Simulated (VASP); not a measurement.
## A VASP study of BaMn2Bi2 (r2SCAN + rVV10): structure first, properties next

Aim: relax BaMn2Bi2 with r2SCAN + rVV10, compute its properties on that cell and hold them against experiment. The steps: magnetic order: ferromagnetic, magnetic order: antiferromagnetic within the cell, magnetic order: antiferromagnetic, q = (0, 0, 1/2), magnetic order: antiferromagnetic, q = (1/2, 1/2, 1/2), magnetic order: antiferromagnetic, q = (1/2, 0, 0), the orders side by side, relaxing cell and atoms (r2SCAN + rVV10), single point with fields (r2SCAN + rVV10), bands along the symmetry lines (r2SCAN + rVV10), density of states (r2SCAN + rVV10), independent-particle dielectric function (r2SCAN + rVV10) and field gradients at the nuclei (r2SCAN + rVV10). The start is a computed cell from the Materials Project.

Calculated with VASP 6.6.1; r2SCAN with rVV10, spin-polarised from a ferromagnetic start; plane waves and PAW (Ba_sv, Mn_pv, Bi_d), in the first sound run; inputs show where later runs differ.

Experimental background.

“Magnetic structure and spin excitations in BaMn2Bi2” (2013, arxiv:1310.7317) quotes from earlier work for BaMn2Bi2, ThCr2Si2-type tetragonal (earlier report on grown crystals): lattice constant a 4.4902 ± 0.0003 Å [literature value from the earlier growth paper; measurement temperature not stated here]; lattice constant c 14.687 ± 0.001 Å [literature value from the earlier growth paper; measurement temperature not stated here].

### Step 1. Set-up

It takes space group I4/mmm (No. 139, tetragonal). Conventional cell: a = 4.493 Å, b = 4.493 Å, c = 14.556 Å, α = 90.00°, β = 90.00°, γ = 90.00°. Nearest to Ba lie 8 Bi at 3.72 Å. Nearest to Mn lie 4 Bi at 2.82 Å. Nearest to Bi lie 4 Mn at 2.82 Å and 4 Ba at 3.72 Å. Farther neighbours are not listed.

As a file:

```cif
data_structure
_symmetry_space_group_name_H-M 'I4/mmm'
_symmetry_Int_Tables_number 139
_cell_length_a 4.4926
_cell_length_b 4.4926
_cell_length_c 14.5564
_cell_angle_alpha 90.000
_cell_angle_beta 90.000
_cell_angle_gamma 90.000
_cell_volume 293.79
loop_
_atom_site_label
_atom_site_type_symbol
_atom_site_symmetry_multiplicity
_atom_site_Wyckoff_symbol
_atom_site_fract_x
_atom_site_fract_y
_atom_site_fract_z
_atom_site_occupancy
Ba1 Ba 2 a 0.00000 0.00000 0.00000 1
Mn1 Mn 4 d 0.00000 0.50000 0.75000 1
Bi1 Bi 4 e 0.50000 0.50000 0.86679 1
```

### Step 2. Magnetic order: ferromagnetic

The properties of a magnet depend on its order, so a few collinear patterns are compared first on the cell as listed, beginning with all moments parallel. r2SCAN adds the kinetic-energy density, costs more than a GGA and is run with LASPH. LUSE_VDW switches on a nonlocal correlation term for dispersion.

Input file INCAR:

```
SYSTEM = BaMn2Bi2
PREC = Accurate
ENCUT = 400
EDIFF = 1E-06
NELM = 100
ISMEAR = 1
SIGMA = 0.2
LREAL = .FALSE.
ALGO = Normal
METAGGA = R2SCAN
LUSE_VDW = .TRUE.
IVDW_NL = 2
BPARAM = 11.95
CPARAM = 0.0093
LASPH = .TRUE.
NBANDS = 48
ISPIN = 2
MAGMOM = 0 4 4 0 0
LMAXMIX = 4
LORBIT = 11
LWAVE = .FALSE.
LCHARG = .FALSE.
KPAR = 8
ISIF = 2
```

Input file POSCAR:

```
BaMn2Bi2
1.0
   -4.4925705484      0.0000000000      0.0000000000
    0.0000000000      4.4925705484      0.0000000000
    2.2462852742     -2.2462852742     -7.2781801451
Ba Mn Bi
1 2 2
Direct
    0.0000000000      0.0000000000      0.0000000000
    0.2500000000      0.7500000000      0.5000000000
    0.7500000000      0.2500000000      0.5000000000
    0.6332120000      0.6332120000      0.2664240000
    0.3667880000      0.3667880000      0.7335760000
```

Input file KPOINTS:

```
Automatic mesh
0
Gamma
5 5 5
0 0 0
```

PAW data sets: Ba_sv, Mn_pv and Bi_d (PBE family, release 64).

Command:

```console
$ mpirun -np 8 vasp_std
```

What it wrote:

```text
[banner, memory and clock lines left out]
running    8 mpi-ranks, on    1 nodes
 distrk:  each k-point on    1 cores,    8 groups
 distr:  one band on    1 cores,    1 groups

 POSCAR found type information on POSCAR BaMnBi
 POSCAR found :  3 types and       5 ions
|                                                                             |
|           W    W    AA    RRRRR   N    N  II  N    N   GGGG   !!!           |
|           W    W   A  A   R    R  NN   N  II  NN   N  G    G  !!!           |
|           W    W  A    A  R    R  N N  N  II  N N  N  G       !!!           |
|           W WW W  AAAAAA  RRRRR   N  N N  II  N  N N  G  GGG   !            |
|           WW  WW  A    A  R   R   N   NN  II  N   NN  G    G                |
|           W    W  A    A  R    R  N    N  II  N    N   GGGG   !!!           |
|                                                                             |
|     For optimal performance we recommend to set                             |
|       NCORE = 2 up to number-of-cores-per-socket                            |
|     NCORE specifies how many cores store one orbital (NPAR=cpu/NCORE).      |
|     This setting can greatly improve the performance of VASP for DFT.       |
|     The default, NCORE=1 might be grossly inefficient on modern             |
|     multi-core architectures or massively parallel machines. Do your        |
|     Unfortunately you need to use the default for GW and RPA                |
|     calculations (for HF NCORE is supported but not extensively tested      |
|     yet).                                                                   |
|                                                                             |

|                                                                             |
|               ----> ADVICE to this user running VASP <----                  |
|                                                                             |
|     You have switched on vdW-DFT.                                           |
|     This routine was written and supplied by Jiri Klimes. We recommend      |
|     that you carefully read and cite the following publications:            |
|       J. Klimes, D.R. Bowler, A. Michelides                                 |
|          J. Phys.: Cond Matt. 22 022201 (2010)                              |
|       J. Klimes, D.R. Bowler, A. Michelides                                 |
|          Phys. Rev. B. 83, 195131 (2011)                                    |
|     and references therein.                                                 |
|                                                                             |

|                                                                             |
|               ----> ADVICE to this user running VASP <----                  |
|                                                                             |
|     You enforced a specific xc type in the INCAR file but a different       |
|     [... a line on the potential file left out ...]
|     I HOPE YOU KNOW WHAT YOU ARE DOING!                                     |
|                                                                             |

 LDA part: xc-table for (None), standard interpolation
 POSCAR, INCAR and KPOINTS ok, starting setup
 FFT: planning ... GRIDC
 FFT: planning ... GRID_SOFT
 FFT: planning ... GRID
 WAVECAR not read
 entering main loop
       N       E                     dE             d eps       ncg     rms          rms(c)
Total rVV10 correction in eV:      1.7574764    69.3949275
Total rVV10 correction in eV:      1.7574764    69.3949275
Total rVV10 correction in eV:      1.7574764    69.3949275
Total rVV10 correction in eV:      1.7574764    69.3949275
Total rVV10 correction in eV:      1.7574764    69.3949275
Total rVV10 correction in eV:      1.7574764    69.3949275
Total rVV10 correction in eV:      1.7574764    69.3949275
Total rVV10 correction in eV:      1.7574764    69.3949275
DAV:   1     0.593231161361E+03    0.59323E+03   -0.31113E+04  3528   0.136E+03
DAV:   2    -0.112412157553E+03   -0.70564E+03   -0.67635E+03  3488   0.442E+02
DAV:   3    -0.185850126304E+03   -0.73438E+02   -0.71566E+02  3936   0.158E+02
DAV:   4    -0.189225516082E+03   -0.33754E+01   -0.33427E+01  4584   0.339E+01
DAV:   5    -0.189392159720E+03   -0.16664E+00   -0.16657E+00  4744   0.658E+00    0.142E+01
Total rVV10 correction in eV:      1.7148342    69.3949361
Total rVV10 correction in eV:      1.7148342    69.3949361
Total rVV10 correction in eV:      1.7148342    69.3949361
Total rVV10 correction in eV:      1.7148342    69.3949361
Total rVV10 correction in eV:      1.7148342    69.3949361
Total rVV10 correction in eV:      1.7148342    69.3949361
Total rVV10 correction in eV:      1.7148342    69.3949361
Total rVV10 correction in eV:      1.7148342    69.3949361
DAV:   6    -0.175764852772E+03    0.13627E+02   -0.46884E+01  3880   0.466E+01    0.232E+01
Total rVV10 correction in eV:      1.7345583    69.3949372
Total rVV10 correction in eV:      1.7345583    69.3949372
Total rVV10 correction in eV:      1.7345583    69.3949372
Total rVV10 correction in eV:      1.7345583    69.3949372
Total rVV10 correction in eV:      1.7345583    69.3949372
Total rVV10 correction in eV:      1.7345583    69.3949372
Total rVV10 correction in eV:      1.7345583    69.3949372
Total rVV10 correction in eV:      1.7345583    69.3949372
DAV:   7    -0.172994193364E+03    0.27707E+01   -0.90952E+00  3872   0.213E+01    0.737E+00
Total rVV10 correction in eV:      1.7367699    69.3949367
Total rVV10 correction in eV:      1.7367699    69.3949367
Total rVV10 correction in eV:      1.7367699    69.3949367
Total rVV10 correction in eV:      1.7367699    69.3949367
Total rVV10 correction in eV:      1.7367699    69.3949367
Total rVV10 correction in eV:      1.7367699    69.3949367
Total rVV10 correction in eV:      1.7367699    69.3949367
Total rVV10 correction in eV:      1.7367699    69.3949367
DAV:   8    -0.173404041050E+03   -0.40985E+00   -0.81023E-01  4064   0.420E+00    0.499E+00
Total rVV10 correction in eV:      1.7489022    69.3949367
Total rVV10 correction in eV:      1.7489022    69.3949367
Total rVV10 correction in eV:      1.7489022    69.3949367
Total rVV10 correction in eV:      1.7489022    69.3949367
Total rVV10 correction in eV:      1.7489022    69.3949367
Total rVV10 correction in eV:      1.7489022    69.3949367
Total rVV10 correction in eV:      1.7489022    69.3949367
Total rVV10 correction in eV:      1.7489022    69.3949367
DAV:   9    -0.173306866724E+03    0.97174E-01   -0.84388E-01  4224   0.468E+00    0.360E+00
Total rVV10 correction in eV:      1.7460275    69.3949368
Total rVV10 correction in eV:      1.7460275    69.3949368
Total rVV10 correction in eV:      1.7460275    69.3949368
Total rVV10 correction in eV:      1.7460275    69.3949368
Total rVV10 correction in eV:      1.7460275    69.3949368
Total rVV10 correction in eV:      1.7460275    69.3949368
Total rVV10 correction in eV:      1.7460275    69.3949368
Total rVV10 correction in eV:      1.7460275    69.3949368
DAV:  10    -0.173441109915E+03   -0.13424E+00   -0.30293E-01  3952   0.311E+00    0.884E-01
Total rVV10 correction in eV:      1.7459878    69.3949367
Total rVV10 correction in eV:      1.7459878    69.3949367
Total rVV10 correction in eV:      1.7459878    69.3949367
Total rVV10 correction in eV:      1.7459878    69.3949367
Total rVV10 correction in eV:      1.7459878    69.3949367
Total rVV10 correction in eV:      1.7459878    69.3949367
Total rVV10 correction in eV:      1.7459878    69.3949367
Total rVV10 correction in eV:      1.7459878    69.3949367
DAV:  11    -0.173447365587E+03   -0.62557E-02   -0.26554E-02  4248   0.822E-01    0.348E-01
Total rVV10 correction in eV:      1.7466884    69.3949367
Total rVV10 correction in eV:      1.7466884    69.3949367
Total rVV10 correction in eV:      1.7466884    69.3949367
Total rVV10 correction in eV:      1.7466884    69.3949367
Total rVV10 correction in eV:      1.7466884    69.3949367
Total rVV10 correction in eV:      1.7466884    69.3949367
Total rVV10 correction in eV:      1.7466884    69.3949367
Total rVV10 correction in eV:      1.7466884    69.3949367
DAV:  12    -0.173449309755E+03   -0.19442E-02   -0.24152E-03  3960   0.270E-01    0.199E-01
Total rVV10 correction in eV:      1.7473632    69.3949367
Total rVV10 correction in eV:      1.7473632    69.3949367
Total rVV10 correction in eV:      1.7473632    69.3949367
Total rVV10 correction in eV:      1.7473632    69.3949367
Total rVV10 correction in eV:      1.7473632    69.3949367
Total rVV10 correction in eV:      1.7473632    69.3949367
Total rVV10 correction in eV:      1.7473632    69.3949367
Total rVV10 correction in eV:      1.7473632    69.3949367
DAV:  13    -0.173450262472E+03   -0.95272E-03   -0.12575E-03  3944   0.186E-01    0.985E-02
Total rVV10 correction in eV:      1.7475192    69.3949368
Total rVV10 correction in eV:      1.7475192    69.3949368
Total rVV10 correction in eV:      1.7475192    69.3949368
Total rVV10 correction in eV:      1.7475192    69.3949368
Total rVV10 correction in eV:      1.7475192    69.3949368
Total rVV10 correction in eV:      1.7475192    69.3949368
Total rVV10 correction in eV:      1.7475192    69.3949368
Total rVV10 correction in eV:      1.7475192    69.3949368
DAV:  14    -0.173450661836E+03   -0.39936E-03   -0.52562E-04  4016   0.914E-02    0.501E-02
Total rVV10 correction in eV:      1.7475445    69.3949368
Total rVV10 correction in eV:      1.7475445    69.3949368
Total rVV10 correction in eV:      1.7475445    69.3949368
Total rVV10 correction in eV:      1.7475445    69.3949368
Total rVV10 correction in eV:      1.7475445    69.3949368
Total rVV10 correction in eV:      1.7475445    69.3949368
Total rVV10 correction in eV:      1.7475445    69.3949368
Total rVV10 correction in eV:      1.7475445    69.3949368
DAV:  15    -0.173450805884E+03   -0.14405E-03   -0.14675E-04  4040   0.538E-02    0.257E-02
Total rVV10 correction in eV:      1.7474976    69.3949368
Total rVV10 correction in eV:      1.7474976    69.3949368
Total rVV10 correction in eV:      1.7474976    69.3949368
Total rVV10 correction in eV:      1.7474976    69.3949368
Total rVV10 correction in eV:      1.7474976    69.3949368
Total rVV10 correction in eV:      1.7474976    69.3949368
Total rVV10 correction in eV:      1.7474976    69.3949368
Total rVV10 correction in eV:      1.7474976    69.3949368
DAV:  16    -0.173450823307E+03   -0.17423E-04   -0.96724E-05  3912   0.370E-02    0.137E-02
Total rVV10 correction in eV:      1.7474550    69.3949368
Total rVV10 correction in eV:      1.7474550    69.3949368
Total rVV10 correction in eV:      1.7474550    69.3949368
Total rVV10 correction in eV:      1.7474550    69.3949368
Total rVV10 correction in eV:      1.7474550    69.3949368
Total rVV10 correction in eV:      1.7474550    69.3949368
Total rVV10 correction in eV:      1.7474550    69.3949368
Total rVV10 correction in eV:      1.7474550    69.3949368
DAV:  17    -0.173450811906E+03    0.11401E-04   -0.13563E-05  3456   0.168E-02    0.685E-03
Total rVV10 correction in eV:      1.7474233    69.3949368
Total rVV10 correction in eV:      1.7474233    69.3949368
Total rVV10 correction in eV:      1.7474233    69.3949368
Total rVV10 correction in eV:      1.7474233    69.3949368
Total rVV10 correction in eV:      1.7474233    69.3949368
Total rVV10 correction in eV:      1.7474233    69.3949368
Total rVV10 correction in eV:      1.7474233    69.3949368
Total rVV10 correction in eV:      1.7474233    69.3949368
DAV:  18    -0.173450811542E+03    0.36371E-06   -0.29559E-06  3232   0.803E-03
Total rVV10 correction in eV:      1.7474011    69.3949368
Total rVV10 correction in eV:      1.7474011    69.3949368
Total rVV10 correction in eV:      1.7474011    69.3949368
Total rVV10 correction in eV:      1.7474011    69.3949368
Total rVV10 correction in eV:      1.7474011    69.3949368
Total rVV10 correction in eV:      1.7474011    69.3949368
Total rVV10 correction in eV:      1.7474011    69.3949368
Total rVV10 correction in eV:      1.7474011    69.3949368
Total rVV10 correction in eV:      1.7474132    69.3949368
Total rVV10 correction in eV:      1.7474132    69.3949368
Total rVV10 correction in eV:      1.7474132    69.3949368
Total rVV10 correction in eV:      1.7474132    69.3949368
Total rVV10 correction in eV:      1.7474132    69.3949368
Total rVV10 correction in eV:      1.7474132    69.3949368
Total rVV10 correction in eV:      1.7474132    69.3949368
Total rVV10 correction in eV:      1.7474132    69.3949368
   1 F= -.17345081E+03 E0= -.17345064E+03  d E =-.507494E-03  mag=     9.1048
```

It took 2.6 min on 8 MPI ranks of Intel Xeon 6975P-C (Granite Rapids), shared host; peak memory 4.2 GiB; 18 min of CPU time.

The logs omit lines about the potential files and the build; timing stands in the text.

(Continued in part 2 of 12.)

[Lines on the potential files, build, host, timing and source positions are cut from VASP's logs without a mark.]

[Logs are printed without paths, hosts, clocks, repeated set-up lines and the standing remarks that a program may print on its own settings, such as how far it seeks lower states.]

[Hosts, paths, dates, database ids (printed as entryN), source tags and the programs' standing remarks are cut or masked in the printed files.]

[A measured line is paired with the nearest computed mode of its activity, which favours agreement.]

[In band tables of VASP the shares of atoms and orbitals are scaled to a sum of 1 inside the atoms' spheres.]
